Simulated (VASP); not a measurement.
# NaAlO3 (Pm-3m) in VASP: a series of runs

Runs on NaAlO3. Level: PBEsol. Tasks: single point.

Program: VASP 6.6.1. These are calculated values, not measurements. Logs are shortened: lines on timing, memory, paths and dates and some standing lists are left out, and cuts for length are marked.

### Step 1. The crystal as given

It takes space group Pm-3m (No. 221, cubic). Conventional cell: a = 3.651 Å, b = 3.651 Å, c = 3.651 Å, α = 90.00°, β = 90.00°, γ = 90.00°. Na (site symmetry m-3m) has 12 O at 2.58 Å as nearest neighbours. Al (site symmetry m-3m) has 6 O at 1.83 Å as nearest neighbours. Around O (site symmetry 4/mmm) lie 2 Al at 1.83 Å.

The cell comes from a database or a generator and needn't be the stable form of this composition.

### Step 2. Single point, PBEsol

File INCAR:

```
SYSTEM = NaAlO3
ALGO = Normal ; EDIFF = 1E-6
ENCUT = 520 ; GGA = PS
ISIF = 2 ; ISMEAR = -1
LASPH = .True. ; LCHARG = .False.
LREAL = .False. ; LWAVE = .False.
NBANDS = 22 ; NELM = 80
PREC = Accurate ; SIGMA = 0.1
```

File KPOINTS:

```
k-points
0
Gamma
  6 6 6
  0 0 0
```

File POSCAR:

```
NaAlO3
1.0
    3.6514680374      0.0000000000      0.0000000000
    0.0000000000      3.6514680374      0.0000000000
    0.0000000000      0.0000000000      3.6514680374
Na Al O
1 1 3
Direct
    0.0000000000      0.0000000000      0.0000000000
    0.5000000000      0.5000000000      0.5000000000
    0.5000000000      0.5000000000      0.0000000000
    0.5000000000      0.0000000000      0.5000000000
    0.0000000000      0.5000000000      0.5000000000
```

Potentials or basis: VASP PAW PBE potentials, release 64 (Na_pv, Al, O).

Launch:

```sh
cat potpaw_PBE.64/Na_pv/POTCAR potpaw_PBE.64/Al/POTCAR potpaw_PBE.64/O/POTCAR > POTCAR
mpirun -np 1 vasp_std > vasp.out
```

OUTCAR:

```text
SYSTEM = NaAlO3
   EDIFF = 1E-6
   ENCUT = 520
   GGA = PS
   ISIF = 2
   ISMEAR = -1
   LASPH = .True.
   LREAL = .False.
   NELM = 80
   PREC = Accurate

 ion  position               nearest neighbor table
   1  0.000  0.000  0.000-
   2  0.500  0.500  0.500-   3 1.83   4 1.83   5 1.83   3 1.83   4 1.83   5 1.83
   3  0.500  0.500  0.000-   2 1.83   2 1.83
   4  0.500  0.000  0.500-   2 1.83   2 1.83
   5  0.000  0.500  0.500-   2 1.83   2 1.83

  LATTYP: Found a simple cubic cell.
 ALAT       =     3.6514680374

  Lattice vectors:

 A1 = (   3.6514680374,   0.0000000000,   0.0000000000)
 A2 = (   0.0000000000,   3.6514680374,   0.0000000000)
 A3 = (   0.0000000000,   0.0000000000,   3.6514680374)

Analysis of symmetry for initial positions (statically):
=====================================================================
 Subroutine PRICEL returns:
 Original cell was already a primitive cell.

 Routine SETGRP: Setting up the symmetry group for a
 simple cubic supercell.

 Subroutine GETGRP returns: Found 48 space group operations
 (whereof 48 operations were pure point group operations)
 out of a pool of 48 trial point group operations.

The static configuration has the point symmetry O_h .

Analysis of symmetry for dynamics (positions and initial velocities):
=====================================================================
 Subroutine PRICEL returns:
 Original cell was already a primitive cell.

 Routine SETGRP: Setting up the symmetry group for a
 simple cubic supercell.

 Subroutine GETGRP returns: Found 48 space group operations
 (whereof 48 operations were pure point group operations)
 out of a pool of 48 trial point group operations.

The dynamic configuration has the point symmetry O_h .

 Subroutine INISYM returns: Found 48 space group operations
 (whereof 48 operations are pure point group operations),
 and found     1 'primitive' translations

----------------------------------------------------------------------------------------

                                     Primitive cell

  volume of cell :      48.6858

  direct lattice vectors                    reciprocal lattice vectors
     3.651468037  0.000000000  0.000000000     0.273862455  0.000000000  0.000000000
     0.000000000  3.651468037  0.000000000     0.000000000  0.273862455  0.000000000
     0.000000000  0.000000000  3.651468037     0.000000000  0.000000000  0.273862455

  length of vectors
     3.651468037  3.651468037  3.651468037     0.273862455  0.273862455  0.273862455

  position of ions in fractional coordinates (direct lattice)
     0.000000000  0.000000000  0.000000000
     0.500000000  0.500000000  0.500000000
     0.500000000  0.500000000  0.000000000
     0.500000000  0.000000000  0.500000000
     0.000000000  0.500000000  0.500000000

  ion indices of the primitive-cell ions
   primitive index   ion index
                 1           1
                 2           2
                 3           3
                 4           4
                 5           5

----------------------------------------------------------------------------------------

 KPOINTS: k-points

Automatic generation of k-mesh.
 Grid dimensions read from file:
 generate k-points for:    6    6    6

 Generating k-lattice:

  Cartesian coordinates                     Fractional coordinates (reciprocal lattice)
     0.045643742  0.000000000  0.000000000     0.166666667  0.000000000  0.000000000
     0.000000000  0.045643742  0.000000000     0.000000000  0.166666667  0.000000000
     0.000000000  0.000000000  0.045643742     0.000000000  0.000000000  0.166666667

  Length of vectors
     0.045643742  0.045643742  0.045643742

  Shift w.r.t. Gamma in fractional coordinates (k-lattice)
     0.000000000  0.000000000  0.000000000

 Subroutine IBZKPT returns following result:
 ===========================================

 Found     20 irreducible k-points:

 Following reciprocal coordinates:
            Coordinates               Weight
  0.000000  0.000000  0.000000      1.000000
  0.166667  0.000000  0.000000      6.000000
  0.333333  0.000000  0.000000      6.000000
  0.500000  0.000000  0.000000      3.000000
  0.166667  0.166667  0.000000     12.000000
  0.333333  0.166667  0.000000     24.000000
[... 12 lines left out ...]
  0.500000  0.500000  0.333333      6.000000
  0.500000  0.500000  0.500000      1.000000
   k-points           NKPTS =     20   k-points in BZ     NKDIM =     20   number of bands    NBANDS=     22
   number of dos      NEDOS =    301   number of ions     NIONS =      5
   total plane-waves  NPLWV =  21952
   dimension x,y,z NGX =    28 NGY =   28 NGZ =   28
   dimension x,y,z NGXF=    56 NGYF=   56 NGZF=   56
   ions per type =               1   1   3
   NGX,Y,Z   is equivalent  to a cutoff of  12.75, 12.75, 12.75 a.u.
   NGXF,Y,Z  is equivalent  to a cutoff of  25.50, 25.50, 25.50 a.u.
 SYSTEM =  NaAlO3
   PREC   = accura    normal or accurate (medium, high low for compatibility)
   ISTART =      0    job   : 0-new  1-cont  2-samecut
   ICHARG =      2    charge: 1-file 2-atom 10-const
   ISPIN  =      1    spin polarized calculation?
   LNONCOLLINEAR =      F non collinear calculations
   LSORBIT =      F    spin-orbit coupling
   LASPH  =      T    aspherical Exc in radial PAW
   ENCUT  =  520.0 eV  38.22 Ry    6.18 a.u.   6.79  6.79  6.79*2*pi/ulx,y,z
   NELM   =     80;   NELMIN=  2; NELMDL= -5     # of ELM steps
   EDIFF  = 0.1E-05   stopping-criterion for ELM
   LREAL  =      F    real-space projection
   EDIFFG = 0.1E-04   stopping-criterion for IOM
   NSW    =      0    number of steps for IOM
   IBRION =     -1    ionic relax: 0-MD 1-quasi-New 2-CG
   NFREE  =      0    steps in history (QN), initial steepest desc. (CG)
   ISIF   =      2    stress and relaxation
   ISYM   =      2    0-nonsym 1-usesym 2-fastsym
   POTIM  = 0.5000    time-step for ionic-motion
   TEBEG  =    0.0;   TEEND  =   0.0 temperature during run
   PSTRESS=    0.0 pullay stress
   NELECT =      28.0000    total number of electrons
   NUPDOWN=      -1.0000    fix difference up-down
   EMIN   =  10.00;   EMAX   =-10.00  energy-range for DOS
   EFERMI =   0.00;   METHOD = LEGACY
   ISMEAR =    -1;   SIGMA  =   0.10  broadening in eV -4-tet -1-fermi 0-gaus
   EFERMI_NEDOS =   21; number of points for ismear=-14 and -15
   IALGO  =     38    algorithm
   IMIX   =      4    mixing-type and parameters
     AMIX     =   0.40;   BMIX     =  1.00
     AMIX_MAG =   1.60;   BMIX_MAG =  1.00
  volume/ion in A,a.u.               =       9.74        65.71
  Fermi-wavevector in a.u.,A,eV,Ry     =   1.361424  2.572718 25.218055  1.853475
  Thomas-Fermi vector in A             =   2.488001
   LORBIT       =      0    0 simple, 1 ext, 2 COOP (PROOUT), +10 PAW based schemes
   GGA     = PS    functional components
   LHFCALC =     F    Hartree Fock is set to
   AEXX    =    0.0000 exact exchange contribution
   IVDW    =     0    specifies the selected vdW correction
   LEPSILON=     F    determine dielectric tensor
   LRPA    =     F    only Hartree local field effects (RPA)
 non-spin polarized calculation
  energy-cutoff  :      520.00
  volume of cell :       48.69
 maximum number of plane-waves:      1357
 NGX is ok and might be reduce to    28
   NGX = 13   NGY = 13   NGZ = 13

 number of electron      28.0000023 magnetization

 Free energy of the ion-electron system (eV)
  ---------------------------------------------------
  ext. energy  EPLUGINS =         0.00000000
  ---------------------------------------------------
  free energy    TOTEN  =       -29.72531538 eV

  energy without entropy =      -29.58495856  energy(sigma->0) =      -29.65513697

 E-fermi :   2.6206     XC(G=0): -11.0004

 val. band max:        2.5746414807   @ k =   0.3333   0.1667   0.1667
 cond. band min:       2.9218132041   @ k =   0.3333   0.3333   0.3333
 fundamental gap:      0.3471717234
 Fermi energy:         2.6206241595

 k-point     1 :       0.0000    0.0000    0.0000
  band No.  band energies     occupation
      1     -17.8806      2.00000
      2     -17.8806      2.00000
      3     -17.8806      2.00000
      4     -15.7865      2.00000
      5     -13.0787      2.00000
      6     -13.0787      2.00000
[... 14 lines left out ...]
     21      16.5346      0.00000
     22      16.5346      0.00000

 k-point     2 :       0.1667    0.0000    0.0000
  band No.  band energies     occupation
      1     -17.9101      2.00000
      2     -17.8792      2.00000
      3     -17.8792      2.00000
      4     -15.6241      2.00000
      5     -13.2458      2.00000
      6     -13.0667      2.00000
[... 14 lines left out ...]
     21      16.8583      0.00000
     22      16.8583      0.00000

 k-point     3 :       0.3333    0.0000    0.0000
  band No.  band energies     occupation
      1     -17.9642      2.00000
      2     -17.8765      2.00000
      3     -17.8765      2.00000
      4     -15.2111      2.00000
      5     -13.6754      2.00000
      6     -13.0435      2.00000
[... 14 lines left out ...]
     21      17.4409      0.00000
     22      17.4409      0.00000
[... 376 lines left out ...]
 k-point    19 :       0.5000    0.5000    0.3333
  band No.  band energies     occupation
      1     -17.9148      2.00000
      2     -17.9148      2.00000
      3     -17.8976      2.00000
      4     -13.9136      2.00000
      5     -13.8526      2.00000
      6     -13.8526      2.00000
[... 14 lines left out ...]
     21      17.5224      0.00000
     22      17.5226      0.00000

 k-point    20 :       0.5000    0.5000    0.5000
  band No.  band energies     occupation
      1     -17.9067      2.00000
      2     -17.9067      2.00000
      3     -17.9067      2.00000
      4     -13.8474      2.00000
      5     -13.8474      2.00000
      6     -13.8474      2.00000
[... 14 lines left out ...]
     21      17.5612      0.00000
     22      17.5612      0.00000

------------------------ aborting loop because EDIFF is reached ----------------------------------------

  FORCE on cell =-STRESS in cart. coord.  units (eV):
  Direction    XX          YY          ZZ          XY          YZ          ZX
  --------------------------------------------------------------------------------------
  -------------------------------------------------------------------------------------
  Total        2.0796926      2.0796926      2.0796926     -0.0000000      0.0000000      0.0000000
  in kB       68.4395600     68.4395600     68.4395600     -0.0000000      0.0000000      0.0000000
  external PRESSURE =      68.4395600 kB  Pullay stress =       0.0000000 kB

 VOLUME and BASIS-vectors are now :
 -----------------------------------------------------------------------------
  energy-cutoff  :      520.00
  volume of cell :       48.69
      direct lattice vectors                 reciprocal lattice vectors
     3.651468037  0.000000000  0.000000000     0.273862455  0.000000000  0.000000000
     0.000000000  3.651468037  0.000000000     0.000000000  0.273862455  0.000000000
     0.000000000  0.000000000  3.651468037     0.000000000  0.000000000  0.273862455

 POSITION                                       TOTAL-FORCE (eV/Angst)
 -----------------------------------------------------------------------------------
      0.00000      0.00000      0.00000         0.000000      0.000000      0.000000
      1.82573      1.82573      1.82573         0.000000      0.000000      0.000000
      1.82573      1.82573      0.00000         0.000000      0.000000      0.000000
      1.82573      0.00000      1.82573         0.000000      0.000000      0.000000
      0.00000      1.82573      1.82573         0.000000      0.000000      0.000000
 -----------------------------------------------------------------------------------
    total drift:                                0.000000      0.000000      0.000000

  FREE ENERGIE OF THE ION-ELECTRON SYSTEM (eV)
  ---------------------------------------------------
  free  energy   TOTEN  =       -29.7253153751 eV

  energy  without entropy=      -29.5849585583  energy(sigma->0) =      -29.65513697
```

Wall time 12 s (1 thread of Intel Xeon Platinum 8375C at 2.90GHz (Ice Lake), shared host); peak memory 0.16 GiB.

Results:

```yaml
Free_energy: -29.7253 eV
Pressure: 6.8 GPa
Band_gap_on_the_k_mesh: none (metal or under the smearing width)
```

Caveat: the PAW data sets were made with another functional, which shifts forces and pressure a little.

(Part 1 of 2 ends here.)
